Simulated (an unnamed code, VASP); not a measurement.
## HfCl in two plane-wave programs

Aim: how closely do two programs agree when they are given the same cell, functional and k mesh? Of the first pair: The structure shown is the start of the unnamed-code relaxation below; VASP solves that cell, so the two are compared at the walk's first step.

Method: plane waves, with VASP 6.6.1 beside it; PBE, in the unnamed code.

### Step 1. The starting structure

The cell holds 4 atoms: 2 Hf and 2 Cl. Cell: a = 3.410 Å, b = 3.410 Å, c = 37.578 Å, α = 90.0°, β = 90.0°, γ = 60.0°. Vacuum lies along c. The height across the vacuum is the one that the program set for its solve, not the one typed.

### Step 2. The unnamed code: relaxation, PBE

The unnamed code runs on its default PAW (the set named soft_2) files.

The two programs are compared at the cell with which this relaxation starts, whose forces are those of its first step.

Input file input.yaml:

```yaml
crystal:
  lattice:
    - [3.41, 0.0, 0.0]
    - [1.705, 2.95314663, 0.0]
    - [0.0, 0.0, 22.888944]
  atoms:
    - { symbol: Hf, position: [0.33333333, 0.33333333, 0.54550307] }
    - { symbol: Hf, position: [0.66666667, 0.66666667, 0.45449693] }
    - { symbol: Cl, position: [0.0, 0.0, 0.34951372] }
    - { symbol: Cl, position: [0.0, 0.0, 0.65048628] }
  periodic: [true, true, false]
kpoints:
  mp_grid: { grid: [9, 9, 1] }
scf:
  occupations: { method: fermi_dirac, width: 0.05 }
hamiltonian:
  xc: pbe
  pseudopotentials: { kind: paw }
output:
  forces: true
  stress: true
relax:
  f_tol: 0.02
  max_steps: 50
  cell: {}
```

Started as:

```sh
> dft run input.yaml --threads 4 --pin off --max-ram 8192MiB --backend cpu --events-out ev --progress --plain --runs-dir out
```

Numbers of over 12 decimals in the logs are rounded to 6 here.

Output:

```text
Warning: crystal.periodic: the lattice vector that does not repeat stood 0.000° off the slab's normal, 22.889 Å along it as the deck builds it. The run solves the slab on a vector along the normal, 37.578 Å long, with every atom where it was (on the deck's vector they left 16.00 Å outside them, and the widest stretch free of ions among them is 2.40 Å). A fractional position that the run reports is one of the run's ce [...]
crystal.periodic: the lattice vector that does not repeat stood 0.000° off the slab's normal, 22.889 Å along it as the deck builds it. The run solves the slab on a vector along the normal, 37.578 Å long, with every atom where it was (on the deck's vector they left 16.00 Å outside them, and the widest stretch free of ions among them is 2.40 Å). A fractional position that the run reports is one of the run's cell, which [...]
Engine: dft, x86_64-unknown-linux-gnu
Pseudopotentials: kind: paw
Pseudopotential: Hf, paw, valence charge 26, recommended cutoff 420 eV (normal), Hf.paw
Pseudopotential: Cl, paw, valence charge 7, recommended cutoff 420 eV (normal), Cl.paw
Functional definition: PBE
  parameter kappa = 0.804
  parameter beta = 0.066725
  exchange = pbe_x(kappa = kappa, mu = beta*pi^2/3)
  correlation = pbe_c(beta = beta)
Crystal: 4 atoms, lattice volume = 378.418 Å³
Basis set: ecut = 420 eV, 7397 PW (Γ), exchange–correlation on 48×48×512 points (8 copies of the dense FFT grid, shifted against one another)
Bands: 40, of which v1, the nominal top of the filled ones, is band 33 counted from 1 (32 counted from 0)
Symmetry: 12 space group operations
Space group: P-3m1 (ITA 164), of the structure as read, at distance tolerance 7.2e-5 Å
k-points: 12 of 81
Non-local potential: Hf, projectors of the file, l = 0: 3, l = 1: 2, l = 2: 2, l = 3: 3
Non-local potential: Cl, projectors of the file, l = 0: 2, l = 1: 2, l = 2: 2
PAW form: soft (Blöchl's): semilocal exchange-correlation on the pseudo side does not see the compensation charge
PAW one-centre angular grid: Hf, 590 points (default); XC on 64 Gauss nodes
PAW one-centre angular grid: Cl, 110 points (default); XC on 64 Gauss nodes
Initial density: superposition of atomic densities (neutral atoms: chi_scale 0, normalization atom), corrected by the library's trained network
Initial wavefunctions: pseudopotential atomic-orbital guess
Functional: x = pbe(κ = 0.804, μ = 0.219515), c = pbe(β = 0.066725)
SCF iter   1: F=—  HF=-33604.240979 eV  |F-HF|=—  |Δ(HF+E_count)|=         —  Δρ=3.94e-3  dr2=3.07e-1  ethr=1.77e-3  ⟨swp⟩=13.9  Hψ=2874  notcnv=0
preconditioner: auto → LDOS  [insulator: Δε(μ)=0.216 eV  Ē_g=11.512 eV  σ=0.050 eV  W_gap=0.76  n_scr=24 (ndim 8)  ℏωp=13.5 eV  f_vac=0.733  D(μ)=0.73/eV (n_scr^D=6)  ε∞_Penn≈2.4  β→1.0]
[...]
iter 1 solved again at ethr=3.66e-7 eV; its pass at ethr=3.10e-3 eV (dr2=2.42e-4 eV) is discarded
SCF iter   1: F=—  HF=-33606.723405 eV  |F-HF|=—  |Δ(HF+E_count)|=         —  Δρ=2.69e-4  dr2=2.80e-4  ethr=3.66e-7  ⟨swp⟩=4.6  Hψ=3062  notcnv=0
preconditioner: auto → LDOS  [insulator: Δε(μ)=0.213 eV  Ē_g=12.637 eV  σ=0.050 eV  W_gap=0.74  n_scr=24 (ndim 8)  ℏωp=13.6 eV  f_vac=0.761  D(μ)=0.65/eV (n_scr^D=6)  ε∞_Penn≈2.2  β→1.0]
SCF iter   2: F=—  HF=-33606.723466 eV  |F-HF|=—  |Δ(HF+E_count)|=   6.13e-5  Δρ=1.75e-4  dr2=4.56e-4  ethr=3.66e-7  ⟨swp⟩=2.8  Hψ=986  notcnv=0
SCF iter   3: F=—  HF=-33606.723406 eV  |F-HF|=—  |Δ(HF+E_count)|=   6.01e-5  Δρ=8.20e-5  dr2=1.07e-4  ethr=3.66e-7  ⟨swp⟩=2.9  Hψ=902  notcnv=0
SCF iter   4: F=—  HF=-33606.723387 eV  |F-HF|=—  |Δ(HF+E_count)|=   1.96e-5  Δρ=2.22e-5  dr2=4.85e-6  ethr=1.62e-7  ⟨swp⟩=3.0  Hψ=818  notcnv=0
SCF iter   5: F=-33606.723385 eV  HF=-33606.723386 eV  |F-HF|=2.82e-7  |Δ(HF+E_count)|=   1.06e-6  Δρ=5.34e-6  dr2=3.08e-7  ethr=6.06e-10  ⟨swp⟩=5.7  Hψ=3211  notcnv=0
SCF 6 converged in 5 iterations: F = -33606.723385 eV  dr2 = 3.08e-7
relax step   6: F+E_penalty+E_count = -33606.72338534 eV  Δ(F+E_penalty+E_count) = -2.203e-3 eV  max|allowed force component| = 3.501e-2 eV/Å  Δτ_max = 0.0099 Å  P = +0.612 N/m  Ω = 372.165 Å³  energy of the carried Pulay correction = +2.071e-4 eV  fix = [c, alpha, beta]  reactions: c +0.000 N/m  (5 SCF iters, dr2 threshold 4.00e-7 eV, accepted)
[...]
relax step   7: F+E_penalty+E_count = -33606.72505905 eV  Δ(F+E_penalty+E_count) = -1.674e-3 eV  max|allowed force component| = 2.297e-4 eV/Å  Δτ_max = 0.0091 Å  P = +0.272 N/m  Ω = 374.170 Å³  energy of the carried Pulay correction = +1.403e-4 eV  fix = [c, alpha, beta]  reactions: c +0.000 N/m  (5 SCF iters, dr2 threshold 3.28e-7 eV, accepted)
[...]
relax step   8: F+E_penalty+E_count = -33606.72531682 eV  Δ(F+E_penalty+E_count) = -2.578e-4 eV  max|allowed force component| = 1.349e-3 eV/Å  Δτ_max = 0.0032 Å  P = -0.009 N/m  Ω = 375.540 Å³  energy of the carried Pulay correction = +9.491e-5 eV  fix = [c, alpha, beta]  reactions: c -0.000 N/m  (5 SCF iters, dr2 threshold 6.47e-8 eV, accepted)
[...]
relax step   9: F+E_penalty+E_count = -33606.72521840 eV  Δ(F+E_penalty+E_count) = +9.843e-5 eV  max|allowed force component| = 1.335e-3 eV/Å  Δτ_max = 0.0000 Å  P = -0.009 N/m  Ω = 375.540 Å³  fix = [c, alpha, beta]  reactions: c -0.000 N/m  stress off target by 9.05e-3 N/m on what of the cell is left free  SCF on the basis re-selected at this cell (its energy is not comparable with the rows above)  (8 SCF iters)
basis re-selected at this cell: Δ(F+E_penalty+E_count) = +9.843e-5 eV, ΔP = +0.000 N/m vs the last step (what re-selecting the basis moved, of the pressure what is left beyond the Pulay correction that the steps carried, after the strain that the cell walked since its last selection, with what the two solves' SCF thresholds leave and, on support functions, any second-order correction that the steps lacked; it is no m [...]
SCF converged after 8 iterations
Free energy (F): -33606.725218 eV
Harris-Foulkes:  -33606.725218 eV  (|F-HF|=6.55e-11)
Internal energy: -33606.720589 eV  (E = F + TS)
E sigma→0 (E₀):  -33606.722903 eV
Entropy (-TS):   -0.004630 eV (-1.157 meV/atom)
Fermi energy:    -3.452945 eV
--- Per-component energies (eV) ---
  E_band       = -1374.812013
  E_kinetic    = 1167.293611
  E_local      = -303340.083136  (includes V_loc(G=0)·N_el)
  E_nonlocal   = -2432.097809
  E_hartree    = 150575.325433
  E_xc         = -813.625144
  E_vxc        = -775.598417  (∫ρ·V_xc dr)
  E_paw        = -15172.353062  (= ΣΔE_a)
  E_vpaw       = 2855.023470  (= ΣTr[D̂ρ^β])
  E_aug_tail   = 0.000178  (compensation charges beyond the density's cutoff)
  E_ewald      = 136408.819340
  E_smearing   = -0.004630  (= −TS)
  E_closure    = -0.000000  (closes the sum)
  Σ components = -33606.725218   (vs F -33606.725218, Δ=0.00e0)
--- Forces (eV/Å), atoms counted from 1 ---
  atom   1  Hf    -0.00000000     0.00000000    -0.00133469
  atom   2  Hf     0.00000000    -0.00000000     0.00133469
  atom   3  Cl    -0.00000000     0.00000000     0.00119366
  atom   4  Cl    -0.00000000    -0.00000000    -0.00119366
  max |Σ_I F_I| component: 3.01e-17 eV/Å
--- 2D stress c σ (N/m, compression-positive) ---
       -0.009046       0.000000       0.000000
        0.000000      -0.009046      -0.000000
        0.000000      -0.000000      -0.000000
  P = ½ c Tr σ = -0.0090 N/m
--- Relaxed structure (8 steps of the walk, 8 accepted, 1 SCFs on fresh bases) ---
  F+E_penalty+E_count = -33606.72521840 eV   max|allowed force component| = 1.335e-3 eV/Å   (the final SCF, on the basis selected at the relaxed cell)
  cell:  # Å, volume = 375.5401 Å³
    - [3.397009, 0.0, 0]
    - [1.698504, 2.941896, 0]
    - [0, 0, 37.577888]
  atoms:
    - { symbol: Hf, position: [0.333333, 0.333333, 0.335057] }
    - { symbol: Hf, position: [0.666667, 0.666667, 0.274050] }
    - { symbol: Cl, position: [2.0462156084621247e-17, 0, 0.227375] }
    - { symbol: Cl, position: [-2.0462156084621247e-17, 0, 0.381731] }
```

Run time: 16 s. Hardware: 4 threads of Intel Xeon Platinum 8559C (Emerald Rapids), shared host; peak memory 0.85 GiB.

In the SCF lines HF is the Harris–Foulkes energy and dr2 the Hartree energy of the density residual, in eV; the loop may stop once dr2 is under the threshold and the program's other checks hold. Hψ counts applications of the Hamiltonian.

### Step 3. VASP: single point, PBE, start cell, pair 1

The same cell, functional, mesh and smearing now go to VASP, with its own data sets.

Lines of VASP's logs that name or quote its potential files are left out.

Input file INCAR:

```
SYSTEM = HfCl
PREC = Accurate
ENCUT = 400
EDIFF = 1E-06
NELM = 120
ISMEAR = -1
SIGMA = 0.05
LREAL = .FALSE.
ALGO = Normal
GGA = PE
NBANDS = 23
LASPH = .TRUE.
LORBIT = 11
LWAVE = .FALSE.
LCHARG = .FALSE.
ISIF = 2
LDIPOL = .TRUE.
IDIPOL = 3
DIPOL = 0.5 0.5 0.305
LVHAR = .TRUE.
GGA_COMPAT = .FALSE.
NELMDL = -8
```

Input file POSCAR:

```
HfCl
1.0
    3.4100000000      0.0000000000      0.0000000000
    1.7050000000      2.9531470000      0.0000000000
    0.0000000000      0.0000000000     37.5778880000
Hf Cl
2 2
Direct
    0.3333333898      0.3333332205      0.3322695783
    0.6666667795      0.6666664409      0.2768371389
    0.0000000000      0.0000000000      0.2128911556
    0.0000000000      0.0000000000      0.3962155617
```

Input file KPOINTS:

```
Automatic mesh
0
Gamma
9 9 1
0 0 0
```

The projector-augmented-wave data sets are Hf_pv and Cl (PBE family, release 64).

Started as:

```sh
> mpirun -np 1 vasp_std
```

Output:

```text
[banner, memory and clock lines left out]
running    1 mpi-ranks, on    1 nodes
 distrk:  each k-point on    1 cores,    1 groups
 distr:  one band on    1 cores,    1 groups

 POSCAR found type information on POSCAR HfCl
 POSCAR found :  2 types and       4 ions
 LDA part: xc-table for (Slater+PW92), standard interpolation
 POSCAR, INCAR and KPOINTS ok, starting setup
 FFT: planning ... GRIDC
 FFT: planning ... GRID_SOFT
 FFT: planning ... GRID
 WAVECAR not read
 entering main loop
       N       E                     dE             d eps       ncg     rms          rms(c)
DAV:   1     0.186159478901E+03    0.18616E+03   -0.13804E+04   736   0.897E+02
DAV:   2    -0.961170872965E+00   -0.18712E+03   -0.18158E+03   805   0.200E+02
DAV:   3    -0.270557921178E+02   -0.26095E+02   -0.25508E+02   679   0.672E+01
DAV:   4    -0.277169237254E+02   -0.66113E+00   -0.65517E+00   700   0.131E+01
DAV:   5    -0.277416919160E+02   -0.24768E-01   -0.24758E-01   756   0.236E+00
DAV:   6    -0.277421596160E+02   -0.46770E-03   -0.46765E-03   716   0.380E-01
DAV:   7    -0.277421724617E+02   -0.12846E-04   -0.12845E-04   778   0.632E-02
DAV:   8    -0.277421727848E+02   -0.32312E-06   -0.32278E-06   652   0.110E-02    0.599E+01
DAV:   9    -0.262980286493E+02    0.14441E+01   -0.22187E+00   694   0.872E+00    0.364E+01
DAV:  10    -0.260414799344E+02    0.25655E+00   -0.21257E+00   594   0.840E+00    0.405E+00
DAV:  11    -0.260075012468E+02    0.33979E-01   -0.17838E-01   692   0.274E+00    0.234E+00
DAV:  12    -0.260058353179E+02    0.16659E-02   -0.21427E-02   692   0.932E-01    0.515E-01
DAV:  13    -0.260056384050E+02    0.19691E-03   -0.22626E-03   746   0.297E-01    0.200E-01
DAV:  14    -0.260056475331E+02   -0.91281E-05   -0.16438E-04   707   0.760E-02    0.841E-02
[...]
DAV:  19    -0.260057964995E+02   -0.19850E-04   -0.78624E-07   532   0.301E-03    0.360E-03
DAV:  20    -0.260058217131E+02   -0.25214E-04   -0.79307E-07   498   0.299E-03    0.136E-03
DAV:  21    -0.260058361341E+02   -0.14421E-04   -0.40766E-07   504   0.209E-03    0.113E-03
DAV:  22    -0.260058424829E+02   -0.63487E-05   -0.57687E-08   423   0.110E-03    0.448E-04
DAV:  23    -0.260058490300E+02   -0.65472E-05   -0.17968E-07   466   0.148E-03    0.643E-04
DAV:  24    -0.260058501030E+02   -0.10730E-05   -0.27068E-08   423   0.617E-04    0.276E-04
DAV:  25    -0.260058516460E+02   -0.15430E-05   -0.35368E-08   437   0.560E-04    0.416E-04
DAV:  26    -0.260058517943E+02   -0.14827E-06   -0.39791E-09   423   0.254E-04
   1 F= -.26005852E+02 E0= -.26001468E+02  d E =-.876757E-02
```

(Part 1 of 2 ends here.)

[Lines on the potential files, build, host, timing and source positions are cut from VASP's logs without a mark.]

[Logs are printed without paths, hosts, clocks, repeated set-up lines and the standing remarks that a program may print on its own settings, such as how far it seeks lower states.]

[Hosts, paths, dates, database ids (printed as entryN), source tags and the programs' standing remarks are cut or masked in the printed files.]

[VASP runs that did not converge can be left out without a line of their own.]
